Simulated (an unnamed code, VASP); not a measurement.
# Cross-check of MgS (Fm-3m) between VASP and the unnamed code

Wanted: the spread between two codes on one cell, functional and k mesh. The cell is taken from a series of runs on this material, whose earlier steps may have relaxed, scaled, displaced or heated it; both programs get it as it stands.

Calculated with the unnamed code; plane waves, with VASP 6.6.1 beside it; r2SCAN.

### Step 1. The structure

Symmetry: Fm-3m, No. 225, cubic system. Conventional cell: a = 5.209 Å, b = 5.209 Å, c = 5.209 Å, α = 90.00°, β = 90.00°, γ = 90.00°. Nearest to Mg lie 6 S at 2.60 Å. Nearest to S lie 6 Mg at 2.60 Å. Farther neighbours and most contacts between anions are not listed.

Structure file:

```
Mg S
1.0
     0.00000    2.60440    2.60440
     2.60440    0.00000    2.60440
     2.60440    2.60440    0.00000
Mg S
1 1
Cartesian
  0.0000 0.0000 0.0000
  2.6044 2.6044 2.6044
```

### Step 2. VASP: relaxation of cell and atoms, r2SCAN

The relaxed volume is the usual yardstick between codes: in a stiff, nearly cubic crystal its relative difference is about their pressure difference at one cell divided by the bulk modulus.

Lines of VASP's logs that name or quote its potential files are left out.

The input, INCAR:

```
SYSTEM = MgS
PREC = Accurate
ENCUT = 660
EDIFF = 1E-07
NELM = 120
ISMEAR = 0
SIGMA = 0.01
LREAL = .FALSE.
ALGO = Normal
METAGGA = R2SCAN
LASPH = .TRUE.
NBANDS = 10
LORBIT = 11
LWAVE = .FALSE.
LCHARG = .FALSE.
ISIF = 3
IBRION = 2
NSW = 80
EDIFFG = -0.005
GGA_COMPAT = .FALSE.
NELMIN = 4
EFERMI = MIDGAP
LMIXTAU = .TRUE.
```

The input, POSCAR:

```
MgS
1.0
    0.0000000000      2.6043980000      2.6043980000
    2.6043980000      0.0000000000      2.6043980000
    2.6043980000      2.6043980000      0.0000000000
Mg S
1 1
Direct
    0.0000000000      0.0000000000      0.0000000000
    0.5000000000      0.5000000000      0.5000000000
```

The input, KPOINTS:

```
Automatic mesh
0
Gamma
9 9 9
0 0 0
```

Potentials, in the order of the species: Mg and S (PBE family, release 64).

On the command line:

```sh
$ mpirun -np 1 vasp_std
```

Numbers of over 12 decimals in the logs are rounded to 6 here.

The program printed:

```text
[banner, memory and clock lines left out]
running    1 mpi-ranks, on    1 nodes
 distrk:  each k-point on    1 cores,    1 groups
 distr:  one band on    1 cores,    1 groups

 POSCAR found type information on POSCAR MgS
 POSCAR found :  2 types and       2 ions
|                                                                             |
|               ----> ADVICE to this user running VASP <----                  |
|                                                                             |
|     You enforced a specific xc type in the INCAR file but a different       |
|     [... a line on the potential file left out ...]
|     I HOPE YOU KNOW WHAT YOU ARE DOING!                                     |
|                                                                             |

 LDA part: xc-table for (None), standard interpolation
 POSCAR, INCAR and KPOINTS ok, starting setup
 FFT: planning ... GRIDC
 FFT: planning ... GRID_SOFT
 FFT: planning ... GRID
 WAVECAR not read
 entering main loop
       N       E                     dE             d eps       ncg     rms          rms(c)
DAV:   1     0.219973170415E+02    0.21997E+02   -0.45459E+03   716   0.839E+02
DAV:   2    -0.152474922068E+02   -0.37245E+02   -0.34601E+02   908   0.117E+02
DAV:   3    -0.170976623496E+02   -0.18502E+01   -0.18468E+01   860   0.296E+01
DAV:   4    -0.171101192894E+02   -0.12457E-01   -0.12456E-01   860   0.280E+00
DAV:   5    -0.171102286442E+02   -0.10935E-03   -0.10935E-03   852   0.255E-01    0.463E+00
DAV:   6    -0.154846027005E+02    0.16256E+01   -0.10840E+00   706   0.663E+00    0.478E+00
DAV:   7    -0.153138336142E+02    0.17077E+00   -0.44390E-01   782   0.345E+00    0.198E+00
DAV:   8    -0.154426106703E+02   -0.12878E+00   -0.25980E-01   732   0.376E+00    0.161E+00
DAV:   9    -0.154369876640E+02    0.56230E-02   -0.68394E-02   700   0.230E+00    0.179E-01
DAV:  10    -0.154926832141E+02   -0.55696E-01   -0.15755E-02   704   0.113E+00    0.134E-01
DAV:  11    -0.154774528899E+02    0.15230E-01   -0.19396E-03   742   0.386E-01    0.150E-01
DAV:  12    -0.155112405392E+02   -0.33788E-01   -0.15051E-02   700   0.984E-01    0.425E-02
DAV:  13    -0.155109700787E+02    0.27046E-03   -0.13090E-03   772   0.439E-01    0.666E-02
DAV:  14    -0.155109487443E+02    0.21334E-04   -0.11551E-05   898   0.352E-02    0.673E-02
DAV:  15    -0.155109467869E+02    0.19574E-05   -0.60052E-07   800   0.716E-03    0.580E-02
DAV:  16    -0.155110164319E+02   -0.69645E-04   -0.58767E-05   708   0.104E-01    0.392E-02
DAV:  17    -0.155110194849E+02   -0.30530E-05   -0.34997E-06   794   0.267E-02    0.418E-02
DAV:  18    -0.155110213143E+02   -0.18295E-05   -0.12521E-06   726   0.126E-02    0.453E-02
DAV:  19    -0.155110177667E+02    0.35476E-05   -0.39284E-06   730   0.143E-02    0.991E-03
DAV:  20    -0.155110173476E+02    0.41908E-06   -0.58866E-07   712   0.984E-03    0.255E-03
DAV:  21    -0.155110173623E+02   -0.14683E-07   -0.14587E-08   390   0.174E-03
   1 F= -.15511017E+02 E0= -.15511017E+02  d E =-.155110E+02
 curvature:   0.00 expect dE= 0.000E+00 dE for cont linesearch  0.000E+00
 trial: gam= 0.00000 g(F)=  0.326E-61 g(S)=  0.176E-02 ort = 0.000E+00 (trialstep = 0.100E+01)
 search vector abs. value=  0.176E-02
 bond charge predicted
       N       E                     dE             d eps       ncg     rms          rms(c)
DAV:   1    -0.155143797141E+02   -0.33624E-02   -0.62075E-02   704   0.139E+00    0.470E-01
DAV:   2    -0.155118296596E+02    0.25501E-02   -0.65841E-03   782   0.432E-01    0.198E-01
DAV:   3    -0.155116843765E+02    0.14528E-03   -0.18074E-03   748   0.247E-01    0.134E-01
DAV:   4    -0.155116877180E+02   -0.33415E-05   -0.17304E-05   792   0.385E-02    0.121E-01
DAV:   5    -0.155117672795E+02   -0.79561E-04   -0.58930E-05   710   0.105E-01    0.563E-02
DAV:   6    -0.155116931967E+02    0.74083E-04   -0.49700E-05   712   0.102E-01    0.201E-02
DAV:   7    -0.155116536626E+02    0.39534E-04   -0.12548E-05   740   0.508E-02    0.235E-02
DAV:   8    -0.155116532188E+02    0.44379E-06   -0.22084E-07   756   0.552E-03    0.170E-02
DAV:   9    -0.155116961173E+02   -0.42898E-04   -0.23942E-05   702   0.567E-02    0.285E-03
DAV:  10    -0.155116939540E+02    0.21633E-05   -0.52666E-07   880   0.638E-03    0.220E-03
DAV:  11    -0.155116955756E+02   -0.16216E-05   -0.56242E-08   374   0.238E-03    0.584E-04
DAV:  12    -0.155116943878E+02    0.11878E-05   -0.15362E-08   362   0.145E-03    0.928E-04
DAV:  13    -0.155116955443E+02   -0.11564E-05   -0.51470E-09   360   0.794E-04    0.785E-04
DAV:  14    -0.155116953261E+02    0.21816E-06   -0.28229E-10   362   0.181E-04    0.518E-04
DAV:  15    -0.155116953245E+02    0.16187E-08   -0.27597E-10   354   0.117E-04
   2 F= -.15511695E+02 E0= -.15511695E+02  d E =-.677962E-03
 trial-energy change:   -0.000678  1 .order   -0.000645   -0.001758    0.000468
 step:   0.8038(harm=  0.7897)  dis= 0.00000  next Energy=   -15.511741 (dE=-0.724E-03)
 bond charge predicted
       N       E                     dE             d eps       ncg     rms          rms(c)
DAV:   1    -0.155118472627E+02   -0.15194E-03   -0.23823E-03   704   0.272E-01    0.910E-02
DAV:   2    -0.155117521388E+02    0.95124E-04   -0.25522E-04   782   0.852E-02    0.386E-02
DAV:   3    -0.155117381482E+02    0.13991E-04   -0.69255E-05   746   0.486E-02    0.256E-02
DAV:   4    -0.155117412019E+02   -0.30536E-05   -0.66132E-07   790   0.756E-03    0.230E-02
DAV:   5    -0.155117285248E+02    0.12677E-04   -0.22061E-06   704   0.205E-02    0.107E-02
DAV:   6    -0.155117391374E+02   -0.10613E-04   -0.18105E-06   704   0.197E-02    0.375E-03
DAV:   7    -0.155117429098E+02   -0.37723E-05   -0.53886E-07   734   0.104E-02    0.450E-03
DAV:   8    -0.155117430180E+02   -0.10822E-06   -0.19831E-08   398   0.183E-03    0.284E-03
DAV:   9    -0.155117392235E+02    0.37945E-05   -0.85800E-07   700   0.108E-02    0.475E-04
DAV:  10    -0.155117395983E+02   -0.37488E-06   -0.17094E-08   356   0.119E-03    0.424E-04
DAV:  11    -0.155117393176E+02    0.28070E-06   -0.43854E-09   354   0.525E-04    0.187E-04
DAV:  12    -0.155117394949E+02   -0.17723E-06   -0.78604E-10   350   0.266E-04    0.175E-04
DAV:  13    -0.155117393294E+02    0.16544E-06   -0.48859E-10   350   0.234E-04    0.109E-04
DAV:  14    -0.155117393963E+02   -0.66824E-07   -0.22845E-11   350   0.551E-05
   3 F= -.15511739E+02 E0= -.15511739E+02  d E =-.722034E-03
 curvature:  -0.39 expect dE=-0.130E-06 dE for cont linesearch -0.130E-06
 trial: gam= 0.00000 g(F)=  0.157E-62 g(S)=  0.331E-06 ort =-0.241E-04 (trialstep = 0.961E+00)
 search vector abs. value=  0.331E-06
 reached required accuracy - stopping structural energy minimisation
```

Parts of OUTCAR (step 2):

```text
ion  position               nearest neighbor table
   1  0.000  0.000  0.000-   2 2.60   2 2.60   2 2.60   2 2.60   2 2.60   2 2.60
   2  0.500  0.500  0.500-   1 2.60   1 2.60   1 2.60   1 2.60   1 2.60   1 2.60

  LATTYP: Found a face centered cubic cell.
 ALAT       =     5.2087960000

 Subroutine GETGRP returns: Found 48 space group operations
 (whereof 48 operations were pure point group operations)

The static configuration has the point symmetry O_h .

 Found     35 irreducible k-points:

   k-points           NKPTS =     35   k-points in BZ     NKDIM =     35   number of bands    NBANDS=     10

   dimension x,y,z NGX =    32 NGY =   32 NGZ =   32
   dimension x,y,z NGXF=    64 NGYF=   64 NGZF=   64

   ENCUT  =  660.0 eV  48.51 Ry    6.96 a.u.   7.72  7.72  7.72*2*pi/ulx,y,z

   NELECT =       8.0000    total number of electrons

 k-points in reciprocal lattice and weights: Automatic mesh
   0.00000000  0.00000000  0.00000000       0.001
   0.11111111  0.00000000  0.00000000       0.011
   0.22222222  0.00000000  0.00000000       0.011
   0.33333333  0.00000000  0.00000000       0.011
   0.44444444  0.00000000  0.00000000       0.011
   0.11111111  0.11111111  0.00000000       0.008
   0.22222222  0.11111111  0.00000000       0.033
   0.33333333  0.11111111  0.00000000       0.033
   0.44444444  0.11111111  0.00000000       0.033
[...]
-0.33333333  0.44444444  0.11111111       0.033
  -0.33333333  0.44444444  0.22222222       0.033

 average (electrostatic) potential at core
       1 -40.2180       2 -88.9970

 E-fermi :   5.3341

 k-point     1 :       0.0000    0.0000    0.0000
  band No.  band energies     occupation
      1      -9.6723      2.00000
      2       3.5454      2.00000
      3       3.5454      2.00000
      4       3.5454      2.00000
      5       8.2099      0.00000
      6      12.0718      0.00000
      7      12.0718      0.00000
      8      12.0718      0.00000
      9      14.4930      0.00000
    ...

 k-point     2 :       0.1111    0.0000    0.0000
  band No.  band energies     occupation
      1      -9.5480      2.00000
      2       2.7102      2.00000
      3       3.4595      2.00000
      4       3.4595      2.00000
      5       8.8506      0.00000
      6      11.8239      0.00000
      7      12.3007      0.00000
      8      12.3007      0.00000
      9      13.9772      0.00000
    ...

 k-point     3 :       0.2222    0.0000    0.0000
  band No.  band energies     occupation
      1      -9.2035      2.00000
      2       1.1294      2.00000
      3       3.2593      2.00000
      4       3.2593      2.00000
      5       9.3158      0.00000
      6      12.1452      0.00000
      7      12.1452      0.00000
      8      12.3521      0.00000
      9      14.2088      0.00000
    ...

  Total        0.0021373      0.0021373      0.0021373      0.0000000      0.0000000     -0.0000000
  in kB        0.0978078      0.0978078      0.0978078      0.0000000      0.0000000     -0.0000000
  external PRESSURE =       0.0978078 kB  Pullay stress =       0.0000000 kB

  energy-cutoff  :      660.00
  volume of cell :       35.01
      direct lattice vectors                 reciprocal lattice vectors
     0.000000000  2.596527921  2.596527921    -0.192564846  0.192564846  0.192564846
     2.596527921  0.000000000  2.596527921     0.192564846 -0.192564846  0.192564846
     2.596527921  2.596527921 -0.000000000     0.192564846  0.192564846 -0.192564846

 POSITION                                       TOTAL-FORCE (eV/Angst)
 -----------------------------------------------------------------------------------
      0.00000      0.00000      0.00000        -0.000000      0.000000      0.000000
      2.59653      2.59653      2.59653         0.000000     -0.000000     -0.000000
 -----------------------------------------------------------------------------------
    total drift:                               -0.000000     -0.000000      0.000000

  FREE ENERGIE OF THE ION-ELECTRON SYSTEM (eV)
  ---------------------------------------------------
  free  energy   TOTEN  =       -15.5117393963 eV

  energy  without entropy=      -15.5117393963  energy(sigma->0) =      -15.51173940

 reached required accuracy - stopping structural energy minimisation

 total charge
# of ion       s       p       d       tot
------------------------------------------
    1        0.125   0.124   0.038   0.287
    2        1.301   2.544   0.000   3.845
--------------------------------------------------
tot          1.426   2.668   0.038   4.132

[... 3 further parts left out ...]
```

CONTCAR:

```
MgS
   1.00000000000000
     0.0000000000000000    2.5965279206885734    2.5965279206885734
     2.5965279206885734    0.0000000000000000    2.5965279206885734
     2.5965279206885734    2.5965279206885734   -0.0000000000000000
  Mg              S
     1     1
Direct
     0.0000000000000000    0.0000000000000000    0.0000000000000000
     0.5000000000000000    0.5000000000000000    0.5000000000000000
```

[end of part 1 of 2]

[Lines on the potential files, build, host, timing and source positions are cut from VASP's logs without a mark.]

[Logs are printed without paths, hosts, clocks, repeated set-up lines and the standing remarks that a program may print on its own settings, such as how far it seeks lower states.]

[Hosts, paths, dates, database ids (printed as entryN), source tags and the programs' standing remarks are cut or masked in the printed files.]

[VASP runs that did not converge can be left out without a line of their own.]
